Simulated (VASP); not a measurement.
# NaMgF3 (Pm-3m) in VASP: single point with r2SCAN

Aim: the single point of NaMgF3 with r2SCAN.

Everything below comes from runs of VASP 6.6.1. Logs are shortened: lines on timing, memory, paths and dates and some standing lists are left out, and cuts for length are marked.

## Step 1: The cell of the first run

It takes space group Pm-3m (No. 221, cubic). The conventional cell has a = 3.876 Å, b = 3.876 Å, c = 3.876 Å, α = 90.00°, β = 90.00°, γ = 90.00°. Within 3.6 Å of Na (site symmetry m-3m) lie 12 F at 2.74 Å and 8 Mg at 3.36 Å. Mg (site symmetry m-3m) has 6 F at 1.94 Å within 2.6 Å. F (site symmetry 4/mmm) has 2 Mg at 1.94 Å within 2.6 Å.

## Step 2: Single point, r2SCAN

POSCAR reads:

```
NaMgF3
1.0
    3.8760000000      0.0000000000      0.0000000000
    0.0000000000      3.8760000000      0.0000000000
    0.0000000000      0.0000000000      3.8760000000
Na Mg F
1 1 3
Direct
    0.0000000000      0.0000000000      0.0000000000
    0.5000000000      0.5000000000      0.5000000000
    0.5000000000      0.5000000000      0.0000000000
    0.0000000000      0.5000000000      0.5000000000
    0.5000000000      0.0000000000      0.5000000000
```

INCAR.step1 reads:

```
PREC = Accurate
ENCUT = 520
ISMEAR = 0
SIGMA = 0.01
LREAL = F
LASPH = T
NELM = 60
NBANDS = 23
GGA = PE
ALGO = Normal
EDIFF = 1E-4
LWAVE = T
LCHARG = F
```

INCAR.step2 reads:

```
PREC = Accurate
ENCUT = 520
EDIFF = 1E-6
ISMEAR = 0
SIGMA = 0.01
LREAL = F
LASPH = T
NELM = 60
ALGO = Normal
ISIF = 2
LWAVE = F
LCHARG = T
METAGGA = R2SCAN
LMIXTAU = T
LELF = T
LVHAR = T
NBANDS = 23
ISTART = 1
```

KPOINTS reads:

```
regular mesh
0
Gamma
  6 6 6
```

Potentials or basis: VASP PAW PBE potentials, release 64 (Na_pv, Mg, F).

Started as:

```bash
$ cat potpaw_PBE.64/Na_pv/POTCAR potpaw_PBE.64/Mg/POTCAR potpaw_PBE.64/F/POTCAR > POTCAR
$ cp INCAR.step1 INCAR
$ mpirun -np 1 vasp_std > vasp.out
$ cp INCAR.step2 INCAR
$ mpirun -np 1 vasp_std > vasp.out
```

OUTCAR:

```text
PREC = Accurate
   ENCUT = 520
   EDIFF = 1E-6
   ISMEAR = 0
   LREAL = F
   LASPH = T
   NELM = 60
   ISIF = 2
   METAGGA = R2SCAN
   ISTART = 1

 ion  position               nearest neighbor table
   1  0.000  0.000  0.000-
   2  0.500  0.500  0.500-   3 1.94   4 1.94   5 1.94   3 1.94   5 1.94   4 1.94
   3  0.500  0.500  0.000-   2 1.94   2 1.94
   4  0.000  0.500  0.500-   2 1.94   2 1.94
   5  0.500  0.000  0.500-   2 1.94   2 1.94

  LATTYP: Found a simple cubic cell.
 ALAT       =     3.8760000000

  Lattice vectors:

 A1 = (   3.8760000000,   0.0000000000,   0.0000000000)
 A2 = (   0.0000000000,   3.8760000000,   0.0000000000)
 A3 = (   0.0000000000,   0.0000000000,   3.8760000000)

Analysis of symmetry for initial positions (statically):
=====================================================================
 Subroutine PRICEL returns:
 Original cell was already a primitive cell.

 Routine SETGRP: Setting up the symmetry group for a
 simple cubic supercell.

 Subroutine GETGRP returns: Found 48 space group operations
 (whereof 48 operations were pure point group operations)
 out of a pool of 48 trial point group operations.

The static configuration has the point symmetry O_h .

Analysis of symmetry for dynamics (positions and initial velocities):
=====================================================================
 Subroutine PRICEL returns:
 Original cell was already a primitive cell.

 Routine SETGRP: Setting up the symmetry group for a
 simple cubic supercell.

 Subroutine GETGRP returns: Found 48 space group operations
 (whereof 48 operations were pure point group operations)
 out of a pool of 48 trial point group operations.

The dynamic configuration has the point symmetry O_h .

 Subroutine INISYM returns: Found 48 space group operations
 (whereof 48 operations are pure point group operations),
 and found     1 'primitive' translations

----------------------------------------------------------------------------------------

                                     Primitive cell

  volume of cell :      58.2306

  direct lattice vectors                    reciprocal lattice vectors
     3.876000000  0.000000000  0.000000000     0.257997936  0.000000000  0.000000000
     0.000000000  3.876000000  0.000000000     0.000000000  0.257997936  0.000000000
     0.000000000  0.000000000  3.876000000     0.000000000  0.000000000  0.257997936

  length of vectors
     3.876000000  3.876000000  3.876000000     0.257997936  0.257997936  0.257997936

  position of ions in fractional coordinates (direct lattice)
     0.000000000  0.000000000  0.000000000
     0.500000000  0.500000000  0.500000000
     0.500000000  0.500000000  0.000000000
     0.000000000  0.500000000  0.500000000
     0.500000000  0.000000000  0.500000000

  ion indices of the primitive-cell ions
   primitive index   ion index
                 1           1
                 2           2
                 3           3
                 4           4
                 5           5

----------------------------------------------------------------------------------------

 KPOINTS: regular mesh

Automatic generation of k-mesh.
 Grid dimensions read from file:
 generate k-points for:    6    6    6

 Generating k-lattice:

  Cartesian coordinates                     Fractional coordinates (reciprocal lattice)
     0.042999656  0.000000000  0.000000000     0.166666667  0.000000000  0.000000000
     0.000000000  0.042999656  0.000000000     0.000000000  0.166666667  0.000000000
     0.000000000  0.000000000  0.042999656     0.000000000  0.000000000  0.166666667

  Length of vectors
     0.042999656  0.042999656  0.042999656

  Shift w.r.t. Gamma in fractional coordinates (k-lattice)
     0.000000000  0.000000000  0.000000000

 Subroutine IBZKPT returns following result:
 ===========================================

 Found     20 irreducible k-points:

 Following reciprocal coordinates:
            Coordinates               Weight
  0.000000  0.000000  0.000000      1.000000
  0.166667  0.000000  0.000000      6.000000
  0.333333  0.000000  0.000000      6.000000
  0.500000  0.000000  0.000000      3.000000
  0.166667  0.166667  0.000000     12.000000
  0.333333  0.166667  0.000000     24.000000
[... 12 lines left out ...]
  0.500000  0.500000  0.333333      6.000000
  0.500000  0.500000  0.500000      1.000000
   k-points           NKPTS =     20   k-points in BZ     NKDIM =     20   number of bands    NBANDS=     23
   number of dos      NEDOS =    301   number of ions     NIONS =      5
   total plane-waves  NPLWV =  27000
   dimension x,y,z NGX =    30 NGY =   30 NGZ =   30
   dimension x,y,z NGXF=    60 NGYF=   60 NGZF=   60
   ions per type =               1   1   3
   NGX,Y,Z   is equivalent  to a cutoff of  12.87, 12.87, 12.87 a.u.
   NGXF,Y,Z  is equivalent  to a cutoff of  25.73, 25.73, 25.73 a.u.
 SYSTEM =  unknown system
   PREC   = accura    normal or accurate (medium, high low for compatibility)
   ISTART =      1    job   : 0-new  1-cont  2-samecut
   ICHARG =      0    charge: 1-file 2-atom 10-const
   ISPIN  =      1    spin polarized calculation?
   LNONCOLLINEAR =      F non collinear calculations
   LSORBIT =      F    spin-orbit coupling
   LASPH  =      T    aspherical Exc in radial PAW
   ENCUT  =  520.0 eV  38.22 Ry    6.18 a.u.   7.21  7.21  7.21*2*pi/ulx,y,z
   NELM   =     60;   NELMIN=  2; NELMDL=  0     # of ELM steps
   EDIFF  = 0.1E-05   stopping-criterion for ELM
   LREAL  =      F    real-space projection
   EDIFFG = 0.1E-04   stopping-criterion for IOM
   NSW    =      0    number of steps for IOM
   IBRION =     -1    ionic relax: 0-MD 1-quasi-New 2-CG
   NFREE  =      0    steps in history (QN), initial steepest desc. (CG)
   ISIF   =      2    stress and relaxation
   ISYM   =      2    0-nonsym 1-usesym 2-fastsym
   POTIM  = 0.5000    time-step for ionic-motion
   TEBEG  =    0.0;   TEEND  =   0.0 temperature during run
   PSTRESS=    0.0 pullay stress
   NELECT =      30.0000    total number of electrons
   NUPDOWN=      -1.0000    fix difference up-down
   EMIN   =  10.00;   EMAX   =-10.00  energy-range for DOS
   EFERMI =   0.00;   METHOD = LEGACY
   ISMEAR =     0;   SIGMA  =   0.01  broadening in eV -4-tet -1-fermi 0-gaus
   EFERMI_NEDOS =   21; number of points for ismear=-14 and -15
   IALGO  =     38    algorithm
   IMIX   =      4    mixing-type and parameters
     AMIX     =   0.40;   BMIX     =  1.00
     AMIX_MAG =   1.60;   BMIX_MAG =  1.00
  volume/ion in A,a.u.               =      11.65        78.59
  Fermi-wavevector in a.u.,A,eV,Ry     =   1.312396  2.480068 23.434438  1.722383
  Thomas-Fermi vector in A             =   2.442791
   LORBIT       =      0    0 simple, 1 ext, 2 COOP (PROOUT), +10 PAW based schemes
   METAGGA = R2SCAN    functional components
   LHFCALC =     F    Hartree Fock is set to
   AEXX    =    0.0000 exact exchange contribution
   IVDW    =     0    specifies the selected vdW correction
   LEPSILON=     F    determine dielectric tensor
   LRPA    =     F    only Hartree local field effects (RPA)
 non-spin polarized calculation
 Gauss-broadening in eV      SIGMA  =   0.01
  energy-cutoff  :      520.00
  volume of cell :       58.23
 maximum number of plane-waves:      1596
 NGX is ok and might be reduce to    30
   NGX = 15   NGY = 15   NGZ = 15

 number of electron      30.0000040 magnetization

 Free energy of the ion-electron system (eV)
  ---------------------------------------------------
  ext. energy  EPLUGINS =         0.00000000
  ---------------------------------------------------
  free energy    TOTEN  =       -34.41755664 eV

  energy without entropy =      -34.41755664  energy(sigma->0) =      -34.41755664

 E-fermi :  -1.8864     XC(G=0):  -9.9551

 val. band max:       -1.9776108132   @ k =   0.5000   0.5000   0.5000
 cond. band min:       5.1436030514   @ k =   0.0000   0.0000   0.0000
 fundamental gap:      7.1212138646
 Fermi energy:        -1.8864441164

 k-point     1 :       0.0000    0.0000    0.0000
  band No.  band energies     occupation
      1     -23.5530      2.00000
      2     -22.7197      2.00000
      3     -22.7197      2.00000
      4     -22.6890      2.00000
      5     -22.6890      2.00000
      6     -22.6890      2.00000
[... 15 lines left out ...]
     22      15.1923      0.00000
     23      15.5605      0.00000

 k-point     2 :       0.1667    0.0000    0.0000
  band No.  band energies     occupation
      1     -23.5151      2.00000
      2     -22.8047      2.00000
      3     -22.7179      2.00000
      4     -22.6886      2.00000
      5     -22.6886      2.00000
      6     -22.6313      2.00000
[... 15 lines left out ...]
     22      15.8187      0.00000
     23      15.9033      0.00000

 k-point     3 :       0.3333    0.0000    0.0000
  band No.  band energies     occupation
      1     -23.4287      2.00000
      2     -22.9030      2.00000
      3     -22.7129      2.00000
      4     -22.6878      2.00000
      5     -22.6878      2.00000
      6     -22.5973      2.00000
[... 15 lines left out ...]
     22      16.2430      0.00000
     23      16.2430      0.00000
[... 391 lines left out ...]
 k-point    19 :       0.5000    0.5000    0.3333
  band No.  band energies     occupation
      1     -22.9629      2.00000
      2     -22.9629      2.00000
      3     -22.9422      2.00000
      4     -22.6957      2.00000
      5     -22.6632      2.00000
      6     -22.6632      2.00000
[... 15 lines left out ...]
     22      13.7702      0.00000
     23      16.0302      0.00000

 k-point    20 :       0.5000    0.5000    0.5000
  band No.  band energies     occupation
      1     -22.9252      2.00000
      2     -22.9252      2.00000
      3     -22.9252      2.00000
      4     -22.6990      2.00000
      5     -22.6990      2.00000
      6     -22.6990      2.00000
[... 15 lines left out ...]
     22      12.6031      0.00000
     23      15.9034      0.00000

------------------------ aborting loop because EDIFF is reached ----------------------------------------

  FORCE on cell =-STRESS in cart. coord.  units (eV):
  Direction    XX          YY          ZZ          XY          YZ          ZX
  --------------------------------------------------------------------------------------
  -------------------------------------------------------------------------------------
  Total       -0.0256060     -0.0256060     -0.0256060      0.0000000     -0.0000000      0.0000000
  in kB       -0.7045329     -0.7045329     -0.7045329      0.0000000     -0.0000000      0.0000000
  external PRESSURE =      -0.7045329 kB  Pullay stress =       0.0000000 kB

 VOLUME and BASIS-vectors are now :
 -----------------------------------------------------------------------------
  energy-cutoff  :      520.00
  volume of cell :       58.23
      direct lattice vectors                 reciprocal lattice vectors
     3.876000000  0.000000000  0.000000000     0.257997936  0.000000000  0.000000000
     0.000000000  3.876000000  0.000000000     0.000000000  0.257997936  0.000000000
     0.000000000  0.000000000  3.876000000     0.000000000  0.000000000  0.257997936

 POSITION                                       TOTAL-FORCE (eV/Angst)
 -----------------------------------------------------------------------------------
      0.00000      0.00000      0.00000         0.000000      0.000000      0.000000
      1.93800      1.93800      1.93800         0.000000      0.000000      0.000000
      1.93800      1.93800      0.00000         0.000000      0.000000      0.000000
      0.00000      1.93800      1.93800         0.000000      0.000000      0.000000
      1.93800      0.00000      1.93800         0.000000      0.000000      0.000000
 -----------------------------------------------------------------------------------
    total drift:                                0.000000      0.000000     -0.000000

  FREE ENERGIE OF THE ION-ELECTRON SYSTEM (eV)
  ---------------------------------------------------
  free  energy   TOTEN  =       -34.4175566411 eV

  energy  without entropy=      -34.4175566411  energy(sigma->0) =      -34.41755664
```

It took 44 s on 1 thread of Intel Xeon Platinum 8559C (Emerald Rapids), shared host; peak memory 0.18 GiB.

Results:

```
Free energy            : -34.4176 eV
Pressure               : -0.1 GPa
Band gap on the k mesh : 7.12 eV (least direct gap 7.58 eV)
```

Caveat: the PAW data sets were made with another functional, which shifts forces and pressure a little.
